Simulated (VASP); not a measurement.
# TiSb2 (I4/mcm) in VASP: further runs

Runs on TiSb2. Level: PBEsol. Tasks: single point.

All numbers are computed with VASP 6.6.1; they aren't measurements. Logs are shortened: lines on timing, memory, paths and dates and some standing lists are left out, and cuts for length are marked.

### Step 1. The crystal as given

It takes space group I4/mcm (No. 140, tetragonal). Conventional cell: a = 6.388 Å, b = 6.388 Å, c = 5.425 Å, α = 90.00°, β = 90.00°, γ = 90.00°. Ti (site symmetry 422) is surrounded by 2 Ti at 2.71 Å and 8 Sb at 2.77 Å. Sb (site symmetry m2m) is surrounded by 4 Ti at 2.77 Å and 1 Sb at 2.77 Å.

### Step 2. Single point, PBEsol

Input file INCAR:

```
  PREC = Accurate
  ENCUT = 520
  EDIFF = 1E-6
  ISMEAR = 0
  SIGMA = 0.1
  LREAL = False
  LASPH = True
  NELM = 60
  ALGO = Normal
  ISIF = 2
  LWAVE = False
  LCHARG = False
  GGA = PS
  NBANDS = 31
```

Input file KPOINTS:

```
regular mesh
0
Gamma
  8 8 8
```

Input file POSCAR:

```
TiSb2
1.0
   -3.1940428921      3.1940428921      2.7122942494
    3.1940428921     -3.1940428921      2.7122942494
    3.1940428921      3.1940428921     -2.7122942494
Ti Sb
2 4
Direct
    0.2500000000      0.2500000000      0.0000000000
    0.7500000000      0.7500000000      0.0000000000
    0.6535715110      0.1535715110      0.8071430221
    0.1535715110      0.3464284890      0.5000000000
    0.3464284890      0.8464284890      0.1928569779
    0.8464284890      0.6535715110      0.5000000000
```

Potentials or basis: VASP PAW PBE potentials, release 64 (Ti_sv, Sb).

The run is started by

```
> cat potpaw_PBE.64/Ti_sv/POTCAR potpaw_PBE.64/Sb/POTCAR > POTCAR
> mpirun -np 1 vasp_std > vasp.out
```

OUTCAR:

```text
PREC = Accurate
   ENCUT = 520
   EDIFF = 1E-6
   ISMEAR = 0
   LREAL = False
   LASPH = True
   NELM = 60
   ISIF = 2
   GGA = PS

 ion  position               nearest neighbor table
   1  0.250  0.250  0.000-   2 2.71   2 2.71   5 2.77   3 2.77   3 2.77   5 2.77   4 2.77   6 2.77
                             4 2.77   6 2.77
   2  0.750  0.750  0.000-   1 2.71   1 2.71   5 2.77   3 2.77   3 2.77   5 2.77   6 2.77   4 2.77
                             4 2.77   6 2.77
   3  0.654  0.154  0.807-   1 2.77   2 2.77   1 2.77   2 2.77   5 2.77   5 3.22   5 3.22   4 3.35
                             6 3.35   6 3.35   4 3.35   4 3.42   6 3.42   6 3.42   4 3.42
   4  0.154  0.346  0.500-   2 2.77   1 2.77   1 2.77   2 2.77   6 2.77   6 3.22   6 3.22   3 3.35
                             5 3.35   3 3.35   5 3.35   3 3.42   5 3.42   5 3.42   3 3.42
   5  0.346  0.846  0.193-   1 2.77   2 2.77   1 2.77   2 2.77   3 2.77   3 3.22   3 3.22   6 3.35
                             4 3.35   6 3.35   4 3.35   6 3.42   4 3.42   6 3.42   4 3.42
   6  0.846  0.654  0.500-   1 2.77   2 2.77   2 2.77   1 2.77   4 2.77   4 3.22   4 3.22   3 3.35
                             5 3.35   3 3.35   5 3.35   3 3.42   5 3.42   3 3.42   5 3.42

  LATTYP: Found a body centered tetragonal cell.
 ALAT       =     6.3880857842
 C/A-ratio  =     0.8491727698

  Lattice vectors:

 A1 = (  -3.1940428921,   3.1940428921,   2.7122942494)
 A2 = (   3.1940428921,  -3.1940428921,   2.7122942494)
 A3 = (   3.1940428921,   3.1940428921,  -2.7122942494)

Analysis of symmetry for initial positions (statically):
=====================================================================
 Subroutine PRICEL returns:
 Original cell was already a primitive cell.

 Routine SETGRP: Setting up the symmetry group for a
 body centered tetragonal supercell.

 Subroutine GETGRP returns: Found 16 space group operations
 (whereof  8 operations were pure point group operations)
 out of a pool of 16 trial point group operations.

The static configuration has the point symmetry C_4h.
 The point group associated with its full space group is D_4h.

Analysis of symmetry for dynamics (positions and initial velocities):
=====================================================================
 Subroutine PRICEL returns:
 Original cell was already a primitive cell.

 Routine SETGRP: Setting up the symmetry group for a
 body centered tetragonal supercell.

 Subroutine GETGRP returns: Found 16 space group operations
 (whereof  8 operations were pure point group operations)
 out of a pool of 16 trial point group operations.

The dynamic configuration has the point symmetry C_4h.
 The point group associated with its full space group is D_4h.

 Subroutine INISYM returns: Found 16 space group operations
 (whereof  8 operations are pure point group operations),
 and found     1 'primitive' translations
[... 107 lines left out ...]
   IBRION =     -1    ionic relax: 0-MD 1-quasi-New 2-CG
   NFREE  =      0    steps in history (QN), initial steepest desc. (CG)
   ISIF   =      2    stress and relaxation
   ISYM   =      2    0-nonsym 1-usesym 2-fastsym
   POTIM  = 0.5000    time-step for ionic-motion
   TEBEG  =    0.0;   TEEND  =   0.0 temperature during run
   PSTRESS=    0.0 pullay stress
   NELECT =      44.0000    total number of electrons
   NUPDOWN=      -1.0000    fix difference up-down
   EMIN   =  10.00;   EMAX   =-10.00  energy-range for DOS
   EFERMI =   0.00;   METHOD = LEGACY
   ISMEAR =     0;   SIGMA  =   0.10  broadening in eV -4-tet -1-fermi 0-gaus
   EFERMI_NEDOS =   21; number of points for ismear=-14 and -15
   IALGO  =     38    algorithm
   IMIX   =      4    mixing-type and parameters
     AMIX     =   0.40;   BMIX     =  1.00
     AMIX_MAG =   1.60;   BMIX_MAG =  1.00
  volume/ion in A,a.u.               =      18.45       124.49
  Fermi-wavevector in a.u.,A,eV,Ry     =   1.203741  2.274740 19.714730  1.448992
  Thomas-Fermi vector in A             =   2.339486
   LORBIT       =      0    0 simple, 1 ext, 2 COOP (PROOUT), +10 PAW based schemes
   GGA     = PS    functional components
   LHFCALC =     F    Hartree Fock is set to
   AEXX    =    0.0000 exact exchange contribution
   IVDW    =     0    specifies the selected vdW correction
   LEPSILON=     F    determine dielectric tensor
   LRPA    =     F    only Hartree local field effects (RPA)
 non-spin polarized calculation
 Gauss-broadening in eV      SIGMA  =   0.10
  energy-cutoff  :      520.00
  volume of cell :      110.68
 maximum number of plane-waves:      2999
   NGX = 19   NGY = 19   NGZ = 19

 number of electron      44.0000007 magnetization

 Free energy of the ion-electron system (eV)
  ---------------------------------------------------
  ext. energy  EPLUGINS =         0.00000000
  ---------------------------------------------------
  free energy    TOTEN  =       -37.01813150 eV

  energy without entropy =      -37.01068633  energy(sigma->0) =      -37.01440891

 E-fermi :  11.8112     XC(G=0): -11.7935

 val. band max:       11.7642641487   @ k =   0.2500   0.2500   0.2500
 cond. band min:      11.8236599007   @ k =   0.2500   0.2500   0.1250
 fundamental gap:      0.0593957520
 Fermi energy:        11.8112218761

 k-point     1 :       0.0000    0.0000    0.0000
  band No.  band energies     occupation
      1     -44.6295      2.00000
      2     -44.5334      2.00000
      3     -21.3235      2.00000
      4     -21.1169      2.00000
      5     -21.1169      2.00000
      6     -21.0275      2.00000
[... 805 lines left out ...]
     30      14.6122      0.00000
     31      15.1660      0.00000

 [... further k-points ...]
[... 5 lines left out ...]
  --------------------------------------------------------------------------------------
  -------------------------------------------------------------------------------------
  Total       11.8547271     11.8547271     11.6722986      0.0000000      0.0000000      0.0000000
  in kB      171.6025995    171.6025995    168.9618629      0.0000000      0.0000000      0.0000000
  external PRESSURE =     170.7223540 kB  Pullay stress =       0.0000000 kB

 VOLUME and BASIS-vectors are now :
 -----------------------------------------------------------------------------
  energy-cutoff  :      520.00
  volume of cell :      110.68
      direct lattice vectors                 reciprocal lattice vectors
    -3.194042892  3.194042892  2.712294249     0.000000000  0.156541417  0.184345780
     3.194042892 -3.194042892  2.712294249     0.156541417  0.000000000  0.184345780
     3.194042892  3.194042892 -2.712294249     0.156541417  0.156541417  0.000000000

 POSITION                                       TOTAL-FORCE (eV/Angst)
 -----------------------------------------------------------------------------------
      0.00000      0.00000      1.35615        -0.000000      0.000000     -0.000000
      0.00000      0.00000      4.06844        -0.000000     -0.000000     -0.000000
      0.98103      4.17507     -0.00000         0.034163      0.034163     -0.000000
      2.21301      0.98103      0.00000        -0.034163      0.034163      0.000000
      2.21301     -0.98103      2.71229        -0.034163     -0.034163      0.000000
      0.98103      2.21301      2.71229         0.034163     -0.034163     -0.000000
 -----------------------------------------------------------------------------------
    total drift:                               -0.000000     -0.000000      0.000000

  FREE ENERGIE OF THE ION-ELECTRON SYSTEM (eV)
  ---------------------------------------------------
  free  energy   TOTEN  =       -37.0181314955 eV

  energy  without entropy=      -37.0106863290  energy(sigma->0) =      -37.01440891
```

OSZICAR:

```text
N       E                     dE             d eps       ncg     rms          rms(c)
DAV:   1     0.450359709024E+03    0.45036E+03   -0.19221E+04  3666   0.141E+03
DAV:   2     0.131625419385E+02   -0.43720E+03   -0.42312E+03  3980   0.411E+02
DAV:   3    -0.341876520358E+02   -0.47350E+02   -0.46289E+02  5886   0.120E+02
DAV:   4    -0.386700180570E+02   -0.44824E+01   -0.44540E+01  5718   0.316E+01
DAV:   5    -0.389055765151E+02   -0.23556E+00   -0.23552E+00  5013   0.604E+00    0.171E+01
DAV:   6    -0.376915765995E+02    0.12140E+01   -0.13360E+01  5203   0.272E+01    0.678E+00
DAV:   7    -0.371514375057E+02    0.54014E+00   -0.42593E+00  4990   0.142E+01    0.580E+00
DAV:   8    -0.370161750748E+02    0.13526E+00   -0.65914E-01  4725   0.633E+00    0.636E-01
DAV:   9    -0.370179818538E+02   -0.18068E-02   -0.45999E-02  5502   0.137E+00    0.458E-01
DAV:  10    -0.370181290014E+02   -0.14715E-03   -0.46746E-03  4948   0.570E-01    0.820E-02
DAV:  11    -0.370181337347E+02   -0.47332E-05   -0.35147E-04  5423   0.131E-01    0.616E-02
DAV:  12    -0.370181317313E+02    0.20033E-05   -0.73083E-05  4730   0.589E-02    0.884E-03
DAV:  13    -0.370181314955E+02    0.23584E-06   -0.26582E-06  4139   0.124E-02
   1 F= -.37018131E+02 E0= -.37014409E+02  d E =-.744517E-02
```

stdout:

```text
POSCAR found type information on POSCAR TiSb
 POSCAR found :  2 types and       6 ions
 scaLAPACK will be used
 -----------------------------------------------------------------------------
|                                                                             |
|                                                                             |
|     You enforced a specific xc type in the INCAR file but a different       |
|     I HOPE YOU KNOW WHAT YOU ARE DOING!                                     |
|                                                                             |
 -----------------------------------------------------------------------------

 LDA part: xc-table for (Slater+PW92), standard interpolation
 POSCAR, INCAR and KPOINTS ok, starting setup
 FFT: planning ... GRIDC
 FFT: planning ... GRID_SOFT
 FFT: planning ... GRID
 WAVECAR not read
 entering main loop
```

It took 4.1 min on 1 thread of AMD EPYC 7R43 (Zen 3), shared host; peak memory 0.3 GiB.

Results:

```yaml
Free_energy: -37.0181 eV
Pressure: 17.1 GPa
Largest_force: 0.048 eV/Å
Band_gap_on_the_k_mesh: none (metal or under the smearing width)
```

Forces in eV/Å, atoms in the order of the input:
```
Ti   0.000  0.000  0.000
Ti   0.000  0.000  0.000
Sb   0.034  0.034  0.000
Sb  -0.034  0.034  0.000
Sb  -0.034 -0.034  0.000
Sb   0.034 -0.034  0.000
```

Levels at points of the mesh, in eV from the Fermi level:
| k point | band 18 | band 19 | band 20 | band 21 | band 22 | band 23 | band 24 | band 25 | band 26 | band 27 |
| --- | --- | --- | --- | --- | --- | --- | --- | --- | --- | --- |
| (0.00, 0.00, 0.00) | -3.58 | -3.58 | -2.49 | -2.10 | -1.16 | 0.41 | 0.87 | 1.83 | 1.83 | 2.14 |
| (0.50, 0.00, 0.00) | -2.18 | -1.41 | -1.41 | -0.66 | -0.66 | 0.54 | 0.54 | 1.11 | 1.11 | 2.26 |
| (0.50, 0.50, 0.00) | -3.14 | -2.77 | -2.08 | -1.00 | -0.88 | 0.57 | 0.74 | 1.36 | 2.26 | 2.46 |
| (0.50, 0.50, 0.50) | -2.46 | -0.80 | -0.70 | -0.50 | 0.64 | 0.64 | 0.69 | 0.83 | 2.27 | 2.27 |

Caveat: so large a pressure means that the cell lies far from this level's equilibrium, or that cutoff or potentials fall short; the potentials were made for another functional, which shifts forces and pressure. Spin-orbit coupling is left out, which matters for the levels of Sb.

### Step 3. Single point, PBEsol

This run uses another cell than the first one, of 20.96 Å³/atom, 1.136 times its volume.

Input file INCAR:

```
SYSTEM = TiSb2
PREC = Accurate
ENCUT = 520
EDIFF = 1E-7
ISMEAR = 0
SIGMA = 0.1
LREAL = .FALSE.
LASPH = .TRUE.
NELM = 60
ALGO = Normal
ISIF = 2
LWAVE = .FALSE.
LCHARG = .TRUE.
GGA = PS
LELF = .TRUE.
LVHAR = .TRUE.
NBANDS = 31
```

Input file KPOINTS:

```
Automatic mesh
0
G
  8 8 8
  0 0 0
```

Input file POSCAR:

```
TiSb2
1.0
   -3.3175711975      3.3175711975      2.8569004980
    3.3175711975     -3.3175711975      2.8569004980
    3.3175711975      3.3175711975     -2.8569004980
Ti Sb
2 4
Direct
    0.2500000000      0.2500000000      0.0000000000
    0.7500000000      0.7500000000      0.0000000000
    0.6530229857      0.1530229857      0.8060459715
    0.1530229857      0.3469770143      0.5000000000
    0.3469770143      0.8469770143      0.1939540285
    0.8469770143      0.6530229857      0.5000000000
```

Potentials or basis: VASP PAW PBE potentials, release 64 (Ti_sv, Sb).

The run is started by

```
> cat potpaw_PBE.64/Ti_sv/POTCAR potpaw_PBE.64/Sb/POTCAR > POTCAR
> mpirun -np 1 vasp_std > vasp.out
```

Wall time 8.1 min (1 thread of Intel Xeon 6975P-C, shared host); peak memory 0.38 GiB.

The run converged. Its results:

```yaml
Free_energy: -37.7399 eV
Pressure: 0.1 GPa
Largest_force: 0.012 eV/Å
Band_gap_on_the_k_mesh: none (metal or under the smearing width)
```

Forces in eV/Å, atoms in the order of the input:
```
Ti   0.000  0.000  0.000
Ti   0.000  0.000  0.000
Sb   0.009  0.009  0.000
Sb  -0.009  0.009  0.000
Sb  -0.009 -0.009  0.000
Sb   0.009 -0.009  0.000
```

Stress tensor (GPa, compression positive):
```
0.15 0.00 0.00
0.00 0.15 0.00
0.00 0.00 0.04
```

Levels at points of the mesh, in eV from the Fermi level:
```tsv
k point	band 20	band 21	band 22	band 23	band 24	band 25
(0.00, 0.00, 0.00)	-2.48	-1.73	-0.93	0.36	0.80	1.45
(0.50, 0.00, 0.00)	-1.27	-0.59	-0.59	0.49	0.49	0.98
(0.50, 0.50, 0.00)	-1.95	-0.77	-0.68	0.31	0.68	1.09
(0.50, 0.50, 0.50)	-0.59	-0.54	0.58	0.58	0.64	0.77
```

Caveat: the PAW data sets were made with another functional, which shifts forces and pressure a little. The run has no spin-orbit coupling, so splittings on Sb are missing.
